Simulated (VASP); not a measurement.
# Lattice of ZnO (zincite) across functionals and dispersion corrections, part 3 of 3

Aim: relax ZnO (zincite) at several levels and hold each cell against experiment. LASPH is on for some levels and off for others; the table marks which. The start is a cell from a database of measured crystal structures.

VASP 6.6.1, plane waves and PAW; the level of theory is named at each step.

So far. Step 3 (Relaxation with LDA): It ends at 11.42 Å³/atom, -4.0 % from the start, with 0.06 GPa left. The conventional cell has a = 3.196 and c = 5.167 Å. Step 4 (Relaxation with r2SCAN): It ends at 11.88 Å³/atom, -0.2 % from the start, with -0.01 GPa left. The conventional cell has a = 3.242 and c = 5.219 Å.

## (5) Relaxation with PBE + D3(BJ)

This step: PBE with D3(BJ); plane waves and PAW (Zn, O) (VASP 6.6.1).

A dispersion term adds the long-range attraction that semilocal functionals lack. D3 with Becke-Johnson damping keeps a finite attraction at short range.

The input, INCAR:

```
SYSTEM = ZnO
PREC = Accurate
ENCUT = 560
EDIFF = 1E-06
NELM = 100
ISMEAR = -1
SIGMA = 0.05
LREAL = .FALSE.
ALGO = Normal
GGA = PE
IVDW = 12
NBANDS = 24
LORBIT = 11
LWAVE = .FALSE.
LCHARG = .FALSE.
KPAR = 2
IBRION = 2
NSW = 60
ISIF = 3
EDIFFG = -0.01
```

The input, POSCAR:

```
ZnO
1.0
    3.2493080000      0.0000000000      0.0000000000
   -1.6246540000      2.8139832727      0.0000000000
    0.0000000000      0.0000000000      5.2057090000
Zn O
2 2
Direct
    0.3333333333      0.6666666667      0.5000000000
    0.6666666667      0.3333333333      0.0000000000
    0.6666666667      0.3333333333      0.3790100000
    0.3333333333      0.6666666667      0.8790100000
```

The input, KPOINTS:

```
Automatic mesh
0
Gamma
8 8 5
0 0 0
```

The projector-augmented-wave data sets are Zn and O (PBE family, release 64).

Started as:

```
mpirun -np 2 vasp_std
```

Output:

```text
[... set-up lines as in an earlier step ...]
 entering main loop
       N       E                     dE             d eps       ncg     rms          rms(c)
[... 14 cycles as in an earlier step ...]
   1 F= -.18715745E+02 E0= -.18715742E+02  d E =-.187157E+02
[... from here on, the cycles between the ionic steps are left out ...]
   2 F= -.18723478E+02 E0= -.18723475E+02  d E =-.773367E-02
   3 F= -.18725597E+02 E0= -.18725594E+02  d E =-.985210E-02
   4 F= -.18725593E+02 E0= -.18725590E+02  d E =-.984813E-02
   5 F= -.18725646E+02 E0= -.18725643E+02  d E =-.534865E-04
   6 F= -.18725655E+02 E0= -.18725652E+02  d E =-.625475E-04
   7 F= -.18725694E+02 E0= -.18725691E+02  d E =-.384567E-04
   8 F= -.18725722E+02 E0= -.18725719E+02  d E =-.666187E-04
   9 F= -.18725743E+02 E0= -.18725739E+02  d E =-.205447E-04
 trial-energy change:   -0.000021  1 .order   -0.000019   -0.000033   -0.000006
 step:   0.9688(harm=  0.9688)  dis= 0.00073  next Energy=   -18.725742 (dE=-0.199E-04)
 reached required accuracy - stopping structural energy minimisation
```

Run time: 42 s. Hardware: 2 MPI ranks of Intel Xeon 6975P-C (Granite Rapids), shared host; peak memory 0.38 GiB.

From OUTCAR (step 5):

```text
 Edisp (eV)   -0.87793

 Edisp (eV)   -0.87814

  Total      -0.01851    -0.01851    -0.01164     0.00000     0.00000    -0.00000
  in kB      -0.61041    -0.61041    -0.38376     0.00000     0.00000    -0.00000
  external pressure =       -0.53 kB  Pullay stress =        0.00 kB

 POSITION                                       TOTAL-FORCE (eV/Angst)
 -----------------------------------------------------------------------------------
     -0.00000      1.88411      2.63475        -0.000000     -0.000000      0.001250
      1.63169      0.94206      0.00022        -0.000000     -0.000000      0.001250
      1.63169      0.94206      1.99681         0.000000      0.000000     -0.001250
     -0.00000      1.88411      4.63134         0.000000      0.000000     -0.001250
 -----------------------------------------------------------------------------------
    total drift:                                0.000000      0.000000     -0.000702

  FREE ENERGIE OF THE ION-ELECTRON SYSTEM (eV)
  ---------------------------------------------------
  free  energy   TOTEN  =       -18.7257425188 eV

  energy  without entropy=      -18.7257357749  energy(sigma->0) =      -18.72573915

[... 2 parts as in an earlier step ...]

[... 2 further parts left out ...]
[key lines of the parts left out:]
E-fermi :   1.4338
```

Relaxation path:

```
step  energy less that of the first step (eV)  largest force (eV/Å)  pressure (GPa)  volume (Å³)
   1                                   0.0000                0.0732            2.84        47.60
   2                                  -0.0077                0.0364           -1.27        49.06
   3                                  -0.0099                0.0065           -0.12        48.59
   4                                  -0.0098                0.0045           -0.03        48.57
   5                                  -0.0099                0.0119            0.08        48.55
   6                                  -0.0099                0.0166            0.10        48.55
   7                                  -0.0099                0.0143            0.06        48.57
   8                                  -0.0100                0.0103           -0.04        48.61
   9                                  -0.0100                0.0013           -0.05        48.60
```

| conventional cell, symmetrised | before | after | change |
| --- | --- | --- | --- |
| a (Å) | 3.249 | 3.263 | +0.4 % |
| b (Å) | 3.249 | 3.263 | +0.4 % |
| c (Å) | 5.206 | 5.269 | +1.2 % |
| volume (Å³/atom) | 11.90 | 12.15 | +2.1 % |

The relaxed structure:

```cif
data_structure
_symmetry_space_group_name_H-M 'P 1'
_symmetry_Int_Tables_number 1
_cell_length_a 3.2634
_cell_length_b 3.2634
_cell_length_c 5.2691
_cell_angle_alpha 90.000
_cell_angle_beta 90.000
_cell_angle_gamma 120.000
_cell_volume 48.60
loop_
_atom_site_label
_atom_site_type_symbol
_atom_site_fract_x
_atom_site_fract_y
_atom_site_fract_z
_atom_site_occupancy
Zn1 Zn 0.33333 0.66667 0.50004 1
Zn2 Zn 0.66667 0.33333 0.00004 1
O3 O 0.66667 0.33333 0.37897 1
O4 O 0.33333 0.66667 0.87897 1
```

It ends at 12.15 Å³/atom, +2.1 % from the start, with -0.05 GPa left. The conventional cell has a = 3.263 and c = 5.269 Å. Against plain PBE, the dispersion term moves a by -0.8 % and c by -0.6 %.

## (6) The cells as a table

This step: relaxed cells at several levels; plane waves and PAW (VASP 6.6.1).

Derived from the runs above.

Lengths are those of the conventional cell; cost is the wall time of each run, as given at its step, times its ranks, without the set-up around it; LASPH differs between rows, which moves results and costs too. Results by level, by row:

| level | volume (Å³/atom) | change from the start (%) | a (Å) | c (Å) | cost (core minutes) | LASPH |
| --- | --- | --- | --- | --- | --- | --- |
| PBE | 12.41 | 4.3 | 3.289 | 5.302 | 1.17 | off |
| LDA | 11.42 | -4 | 3.196 | 5.167 | 1.1 | off |
| r2SCAN | 11.88 | -0.2 | 3.242 | 5.219 | 2.9 | on |
| PBE + D3(BJ) | 12.15 | 2.1 | 3.263 | 5.269 | 1.4 | off |

## (7) What came out

```yaml
volume_pbe: 12.41 Å³/atom
volume_lda: 11.42 Å³/atom
volume_r2scan: 11.88 Å³/atom
volume_pbe_d3_bj: 12.15 Å³/atom
```

In words: For ZnO (zincite) the levels give volumes between 11.42 Å³/atom (LDA) and 12.41 Å³/atom (PBE), a spread of 8.7 %, while the cost of the finished runs spans a factor of 2.6. Within 1 % of experiment on every length: r2SCAN. The nearest is r2SCAN. Thermal and zero-point expansion, often some tenths of a per cent in length, bear on this order: with the measured lengths lowered by an assumed 0.4 % the nearest is still r2SCAN. The costs hold the number of ionic steps as well as the price of the functional. Adding D3(BJ) to PBE changes the volume by -2.1 % (a by -0.8 % and c by -0.6 %). Within 0.02 Å all end in space group P6_3mc; the runs can't lower the symmetry of the start. LASPH is on for some levels and off for others, so differences between them are not the functional's alone. Each is a single relaxation on the plane waves of the start cell, so larger changes of volume carry a basis-set error that was not tested here.

Comparison with the measured values:

```
              quantity  measured             PBE             LDA          r2SCAN    PBE + D3(BJ)
lattice constant a (Å)   3.24945  3.289 (+1.2 %)  3.196 (-1.7 %)  3.242 (-0.2 %)  3.263 (+0.4 %)
lattice constant c (Å)   5.20574  5.302 (+1.9 %)  5.167 (-0.7 %)  5.219 (+0.3 %)  5.269 (+1.2 %)
```

Measured values from arxiv:0808.0492 (2008).

How well it matches: For the lattice constant a, of the levels listed nearest comes r2SCAN (-0.2 %, good agreement) and farthest LDA (-1.7 %, a clear miss). For the lattice constant c, of the levels listed nearest comes r2SCAN (+0.3 %, good agreement) and farthest PBE (+1.9 %, fair agreement). The grades are ours: good and fair within 0.7 and 1.5 % for the lattice constant a and 0.8 and 2 % for the lattice constant c. For lattice constants the calculation has a static lattice, without zero-point motion or thermal expansion (measured at up to 298 K).

[Lines on the potential files, build, host, timing and source positions are cut from VASP's logs without a mark.]

[Logs are printed without paths, hosts, clocks, repeated set-up lines and the standing remarks that a program may print on its own settings, such as how far it seeks lower states.]

[Hosts, paths, dates, database ids (printed as entryN), source tags and the programs' standing remarks are cut or masked in the printed files.]

[A measured line is paired with the nearest computed mode of its activity, which favours agreement.]

[In band tables of VASP the shares of atoms and orbitals are scaled to a sum of 1 inside the atoms' spheres.]
